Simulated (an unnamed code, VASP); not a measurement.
# Hf (Hafnium) in two plane-wave programs, part 2 of 2

Aim: how closely do two programs agree when they are given the same cell, functional and k mesh? The structure shown comes from an earlier run, which isn't shown and may have moved the atoms alone.

VASP 6.6.1 and the unnamed code.

So far: Set-up; the unnamed code: elastic constants, LDA.

## 3. VASP: elastic constants, LDA

Level of this step: LDA; plane waves and PAW (Hf_pv) (VASP).

The same cell, functional (in two slightly different forms), mesh and smearing now go to VASP, with its own data sets.

Lines of VASP's logs that name or quote its potential files are left out.

INCAR

```
SYSTEM = Hf
PREC = Accurate
ENCUT = 500
EDIFF = 1E-08
NELM = 120
ISMEAR = 0
SIGMA = 0.1
LREAL = .FALSE.
ALGO = Normal
GGA = PW92
NBANDS = 16
LASPH = .TRUE.
LORBIT = 11
LWAVE = .FALSE.
LCHARG = .FALSE.
ISIF = 3
IBRION = 6
NFREE = 2
POTIM = 0.015
NSW = 1
GGA_COMPAT = .FALSE.
KPAR = 2
```

POSCAR

```
Hf
1.0
    3.1178684416      0.0000000000      0.0000000000
   -1.5589342208      2.7001532761      0.0000000000
    0.0000000000      0.0000000000      4.9471494759
Hf
2
Direct
    0.3333333334      0.6666666668      0.2500000000
    0.6666666668      0.3333333334      0.7500000000
```

KPOINTS

```
Automatic mesh
0
Gamma
12 12 8
0 0 0
```

The projector-augmented-wave data sets are Hf_pv (LDA family, release 64).

Launch:

```sh
> mpirun -np 2 vasp_std
```

Numbers of over 12 decimals in the logs are rounded to 6 here.

The log of the run:

```text
[banner, memory and clock lines left out]
running    2 mpi-ranks, on    1 nodes
 distrk:  each k-point on    1 cores,    2 groups
 distr:  one band on    1 cores,    1 groups

 POSCAR found type information on POSCAR Hf
 POSCAR found :  1 types and       2 ions
|                                                                             |
|               ----> ADVICE to this user running VASP <----                  |
|                                                                             |
|     You enforced a specific xc type in the INCAR file but a different       |
|     [... a line on the potential file left out ...]
|     I HOPE YOU KNOW WHAT YOU ARE DOING!                                     |
|                                                                             |

 LDA part: xc-table for (Slater(with rela. corr.)+PW92), standard interpolation
 POSCAR, INCAR and KPOINTS ok, starting setup
 FFT: planning ... GRIDC
 FFT: planning ... GRID_SOFT
 FFT: planning ... GRID
 WAVECAR not read
 entering main loop
       N       E                     dE             d eps       ncg     rms          rms(c)
DAV:   1     0.461977117780E+02    0.46198E+02   -0.11464E+04  3064   0.117E+03
DAV:   2    -0.205583607451E+02   -0.66756E+02   -0.65309E+02  4096   0.250E+02
DAV:   3    -0.220585198768E+02   -0.15002E+01   -0.14947E+01  3992   0.260E+01
DAV:   4    -0.220689133948E+02   -0.10394E-01   -0.10392E-01  3720   0.263E+00
DAV:   5    -0.220690324171E+02   -0.11902E-03   -0.11901E-03  3984   0.233E-01    0.682E+01
DAV:   6    -0.215618231881E+02    0.50721E+00   -0.43511E-01  3616   0.439E+00    0.401E+01
DAV:   7    -0.213807063517E+02    0.18112E+00   -0.69348E-01  3720   0.533E+00    0.189E+00
DAV:   8    -0.213724875672E+02    0.82188E-02   -0.41428E-02  3504   0.143E+00    0.214E-01
DAV:   9    -0.213725686048E+02   -0.81038E-04   -0.87925E-04  4168   0.216E-01    0.169E-01
DAV:  10    -0.213725663774E+02    0.22274E-05   -0.45518E-05  3560   0.486E-02    0.205E-01
DAV:  11    -0.213725628427E+02    0.35346E-05   -0.51339E-06  3984   0.154E-02    0.117E-02
DAV:  12    -0.213725628269E+02    0.15864E-07   -0.42234E-07  3696   0.449E-03    0.733E-03
DAV:  13    -0.213725628126E+02    0.14256E-07   -0.24240E-08  3056   0.117E-03    0.109E-03
DAV:  14    -0.213725628139E+02   -0.13108E-08   -0.19978E-09  2184   0.379E-04
   1 F= -.21372563E+02 E0= -.21368891E+02  d E =-.734377E-02
[... from here on, the cycles between the ionic steps are left out ...]
   2 F= -.21366929E+02 E0= -.21363270E+02  d E =-.731729E-02
   3 F= -.21366401E+02 E0= -.21362549E+02  d E =-.770495E-02
   9 F= -.21370748E+02 E0= -.21367051E+02  d E =-.739578E-02
  10 F= -.21371205E+02 E0= -.21367436E+02  d E =-.753942E-02
  11 F= -.21371205E+02 E0= -.21367436E+02  d E =-.753942E-02
  12 F= -.21371204E+02 E0= -.21367432E+02  d E =-.754453E-02
  13 F= -.21371204E+02 E0= -.21367432E+02  d E =-.754454E-02
  14 F= -.21372357E+02 E0= -.21368663E+02  d E =-.738818E-02
  15 F= -.21372357E+02 E0= -.21368663E+02  d E =-.738818E-02
  16 F= -.21372122E+02 E0= -.21368417E+02  d E =-.741164E-02
 Finite differences progress:
  Degree of freedom:   8/  8
  Displacement:        1/  2
  Total:              15/ 16
 bond charge predicted
       N       E                     dE             d eps       ncg     rms          rms(c)
DAV:   1    -0.213623807128E+02    0.97416E-02   -0.25531E+00  4192   0.132E+01    0.902E-01
DAV:   2    -0.213722176592E+02   -0.98369E-02   -0.11432E-01  4808   0.250E+00    0.224E-01
DAV:   3    -0.213721722769E+02    0.45382E-04   -0.94907E-04  5600   0.250E-01    0.957E-02
DAV:   4    -0.213721260901E+02    0.46187E-04   -0.88157E-05  4824   0.781E-02    0.218E-02
DAV:   5    -0.213721226775E+02    0.34127E-05   -0.83110E-06  5216   0.234E-02    0.583E-03
DAV:   6    -0.213721224814E+02    0.19603E-06   -0.60869E-07  5336   0.608E-03    0.204E-03
DAV:   7    -0.213721223647E+02    0.11678E-06   -0.24215E-07  4784   0.408E-03    0.649E-04
DAV:   8    -0.213721223626E+02    0.20752E-08   -0.13504E-08  3264   0.973E-04
  17 F= -.21372122E+02 E0= -.21368417E+02  d E =-.741165E-02
 Finite differences progress:
  Degree of freedom:   8/  8
  Displacement:        2/  2
  Total:              16/ 16
```

OUTCAR, selected parts (step 3):

```text
ion  position               nearest neighbor table
   1  0.333  0.667  0.250-   2 3.06   2 3.06   2 3.06   2 3.06   2 3.06   2 3.06
   2  0.667  0.333  0.750-   1 3.06   1 3.06   1 3.06   1 3.06   1 3.06   1 3.06

  LATTYP: Found a hexagonal cell.
 ALAT       =     3.1178684416
 C/A-ratio  =     1.5867088585

 Subroutine GETGRP returns: Found 24 space group operations
 (whereof 12 operations were pure point group operations)

The static configuration has the point symmetry D_3d.
 The point group associated with its full space group is D_6h.

 Found     95 irreducible k-points:

   k-points           NKPTS =     95   k-points in BZ     NKDIM =     95   number of bands    NBANDS=     16

   dimension x,y,z NGX =    24 NGY =   24 NGZ =   36
   dimension x,y,z NGXF=    48 NGYF=   48 NGZF=   72

   ENCUT  =  500.0 eV  36.75 Ry    6.06 a.u.   5.68  5.68  9.02*2*pi/ulx,y,z

   NELECT =      20.0000    total number of electrons

 k-points in reciprocal lattice and weights: Automatic mesh
   0.00000000  0.00000000  0.00000000       0.001
   0.08333333 -0.00000000  0.00000000       0.005
   0.16666667 -0.00000000  0.00000000       0.005
   0.25000000 -0.00000000  0.00000000       0.005
   0.33333333 -0.00000000  0.00000000       0.005
   0.41666667 -0.00000000  0.00000000       0.005
   0.50000000 -0.00000000  0.00000000       0.003
   0.08333333  0.08333333  0.00000000       0.005
   0.16666667  0.08333333  0.00000000       0.010
[...]
0.33333333  0.25000000  0.50000000       0.010
   0.33333333  0.33333333  0.50000000       0.002

 average (electrostatic) potential at core
       1 -36.9496       2 -36.9496

 E-fermi :   5.3244

 k-point     1 :       0.0000    0.0000    0.0000
  band No.  band energies     occupation
    ...
      4     -24.4892      2.00000
      5     -24.4891      2.00000
      6     -24.4891      2.00000
      7      -2.2378      2.00000
      8       1.3714      2.00000
      9       6.3591      0.00000
     10       6.4351      0.00000
     11       6.4351      0.00000
     12       6.7141      0.00000
     13       7.3183      0.00000
    ...

 k-point     2 :       0.0833   -0.0000    0.0000
  band No.  band energies     occupation
    ...
      4     -24.5428      2.00000
      5     -24.4996      2.00000
      6     -24.4958      2.00000
      7      -2.0071      2.00000
      8       1.5978      2.00000
      9       5.8880      0.00000
     10       6.0136      0.00000
     11       6.6523      0.00000
     12       7.0396      0.00000
     13       7.1616      0.00000
    ...

 k-point     3 :       0.1667   -0.0000    0.0000
  band No.  band energies     occupation
    ...
      6     -24.5153      2.00000
      7      -1.3540      2.00000
      8       2.1927      2.00000
      9       5.1373      1.99188
     10       5.1953      1.93223
     11       6.5078      0.00000
     12       7.2864      0.00000
     13       7.2868      0.00000
     14       7.3293      0.00000
     15       7.7348      0.00000
    ...

  Total        0.0044003      0.0044003     -0.0101551      0.0000000      0.0000000      0.0000000
  in kB        0.1692745      0.1692745     -0.3906545      0.0000000      0.0000000      0.0000000
  external PRESSURE =      -0.0173685 kB  Pullay stress =       0.0000000 kB

  energy-cutoff  :      500.00
  volume of cell :       41.65
      direct lattice vectors                 reciprocal lattice vectors
     3.117868442  0.000000000  0.000000000     0.320731942  0.185174673  0.000000000
    -1.558934221  2.700153276  0.000000000     0.000000000  0.370349346  0.000000000
     0.000000000  0.000000000  4.947149476     0.000000000  0.000000000  0.202136605

 POSITION                                       TOTAL-FORCE (eV/Angst)
 -----------------------------------------------------------------------------------
      0.00000      1.80010      1.22179         0.000000      0.000000      0.058353
      1.55893      0.90005      3.71036        -0.000000      0.000000     -0.058353
 -----------------------------------------------------------------------------------
    total drift:                               -0.000000     -0.000000     -0.000969

  FREE ENERGIE OF THE ION-ELECTRON SYSTEM (eV)
  ---------------------------------------------------
  free  energy   TOTEN  =       -21.3721223626 eV

  energy  without entropy=      -21.3647107161  energy(sigma->0) =      -21.36841654

  SYMMETRIZED ELASTIC MODULI (kBar)
 Direction    XX          YY          ZZ          XY          YZ          ZX
 --------------------------------------------------------------------------------
 XX        2018.4544    775.9745    804.0915      0.0000     -0.0000      0.0000
 YY         775.9745   2018.4544    804.0915      0.0000     -0.0000      0.0000
 ZZ         804.0915    804.0915   2121.4951     -0.0000     -0.0000      0.0000
 XY           0.0000      0.0000     -0.0000    621.2399     -0.0000      0.0000
 YZ          -0.0000      0.0000     -0.0000     -0.0000    462.5843      0.0000
 ZX           0.0000      0.0000      0.0000     -0.0000      0.0000    462.5843
 --------------------------------------------------------------------------------

 Eigenvectors and eigenvalues of the dynamical matrix
 ----------------------------------------------------

   1 f  =    3.264253 THz    20.509904 2PiTHz  108.883749 cm-1    13.499858 meV
             X         Y         Z           dx          dy          dz
      0.000000  1.800102  1.236787     0.000000    0.000000   -0.707107
      1.558934  0.900051  3.710362     0.000000    0.000000    0.707107

   2 f  =    2.242267 THz    14.088578 2PiTHz   74.793973 cm-1     9.273267 meV
             X         Y         Z           dx          dy          dz
      0.000000  1.800102  1.236787    -0.000004    0.707107    0.000000
      1.558934  0.900051  3.710362     0.000004   -0.707107    0.000000

   3 f  =    2.242267 THz    14.088578 2PiTHz   74.793973 cm-1     9.273267 meV
             X         Y         Z           dx          dy          dz
      0.000000  1.800102  1.236787    -0.707107   -0.000004   -0.000000
      1.558934  0.900051  3.710362     0.707107    0.000004    0.000000

   4 f  =    0.000000 THz     0.000000 2PiTHz    0.000001 cm-1     0.000000 meV
             X         Y         Z           dx          dy          dz
      0.000000  1.800102  1.236787    -0.656430   -0.262869   -0.000000
      1.558934  0.900051  3.710362    -0.656430   -0.262869    0.000000

   5 f  =    0.000000 THz     0.000000 2PiTHz    0.000000 cm-1     0.000000 meV
             X         Y         Z           dx          dy          dz
      0.000000  1.800102  1.236787     0.000000   -0.000000    0.707107
      1.558934  0.900051  3.710362     0.000000    0.000000    0.707107

   6 f/i=    0.000000 THz     0.000000 2PiTHz    0.000001 cm-1     0.000000 meV
             X         Y         Z           dx          dy          dz
      0.000000  1.800102  1.236787    -0.262869    0.656430    0.000000
      1.558934  0.900051  3.710362    -0.262869    0.656430    0.000000

 ELASTIC MODULI CONTR FROM IONIC RELAXATION (kBar)
 Direction    XX          YY          ZZ          XY          YZ          ZX
 --------------------------------------------------------------------------------
 XX        -134.6253    134.6253     -0.0000      0.0000     -0.0000     -0.0000
 YY         134.6253   -134.6253      0.0000      0.0000      0.0000      0.0000
 ZZ          -0.0000      0.0000     -0.0000      0.0000     -0.0000     -0.0000
 XY           0.0000      0.0000      0.0000   -134.6253      0.0000      0.0000
 YZ          -0.0000      0.0000     -0.0000      0.0000     -0.0000     -0.0000
 ZX          -0.0000      0.0000     -0.0000      0.0000     -0.0000     -0.0000
 --------------------------------------------------------------------------------

 TOTAL ELASTIC MODULI (kBar)
 Direction    XX          YY          ZZ          XY          YZ          ZX
 --------------------------------------------------------------------------------
 XX        1883.8290    910.5998    804.0915      0.0000     -0.0000     -0.0000
 YY         910.5998   1883.8290    804.0915      0.0000     -0.0000      0.0000
 ZZ         804.0915    804.0915   2121.4951     -0.0000     -0.0000     -0.0000
 XY           0.0000      0.0000     -0.0000    486.6146     -0.0000      0.0000
 YZ          -0.0000      0.0000     -0.0000     -0.0000    462.5843     -0.0000
 ZX          -0.0000      0.0000     -0.0000     -0.0000     -0.0000    462.5843
 --------------------------------------------------------------------------------

 total charge
# of ion       s       p       d       tot
------------------------------------------
    1        0.414   6.407   1.675   8.496
    2        0.414   6.407   1.675   8.496
--------------------------------------------------
tot          0.827  12.814   3.351  16.992

[... 3 further parts left out ...]
```

Harder data sets than Hf_pv exist (the GW ones), and pressures, volumes and forces can shift noticeably with them.

Levels, forces or a CONTCAR printed for this step are those of its last displaced cell, not of the structure at rest.

## 4. Comparison

Known differences besides the potentials themselves: the data sets hold 52 valence electrons in the unnamed code (on its default PAW (the set named soft_2) files) and 20 in VASP; the cutoff is 420 eV in the unnamed code and 500 eV in VASP; VASP's log shows a relativistic correction to its local exchange, the unnamed code's none; VASP takes each elastic constant from one size of strain, the unnamed code from those that its log lists. Total energies have different zeros and are not compared.

The two programs side by side:

| quantity | unnamed code | VASP | difference |
| --- | --- | --- | --- |
| C11 (GPa) | 186.7 | 188.4 | -0.88 % |
| C22 (GPa) | 186.7 | 188.4 | -0.88 % |
| C33 (GPa) | 213.0 | 212.2 | +0.39 % |
| C12 (GPa) | 91.7 | 91.1 | +0.67 % |
| C13 (GPa) | 79.6 | 80.4 | -0.98 % |
| C23 (GPa) | 79.6 | 80.4 | -0.98 % |
| C44 (GPa) | 46.9 | 46.3 | +1.49 % |
| C55 (GPa) | 46.9 | 46.3 | +1.49 % |
| C66 (GPa) | 47.5 | 48.7 | -2.33 % |

## 5. Results

| Item | Value |
| --- | --- |
| difference in C66 (elastic constants, LDA) | -2.3 % |

What this shows: The difference in C66 is -2.3 % (elastic constants, LDA), within the 5 % picked in this series as the mark of a large difference. The data sets hold unlike numbers of valence electrons (52 in the unnamed code and 20 in VASP), so part of the differences may come from the potentials. Such differences can come from data sets, numerical settings and the points named under the comparisons, not from the functional's error against experiment.

[Lines on the potential files, build, host, timing and source positions are cut from VASP's logs without a mark.]

[Logs are printed without paths, hosts, clocks, repeated set-up lines and the standing remarks that a program may print on its own settings, such as how far it seeks lower states.]

[Hosts, paths, dates, database ids (printed as entryN), source tags and the programs' standing remarks are cut or masked in the printed files.]

[VASP runs that did not converge can be left out without a line of their own.]
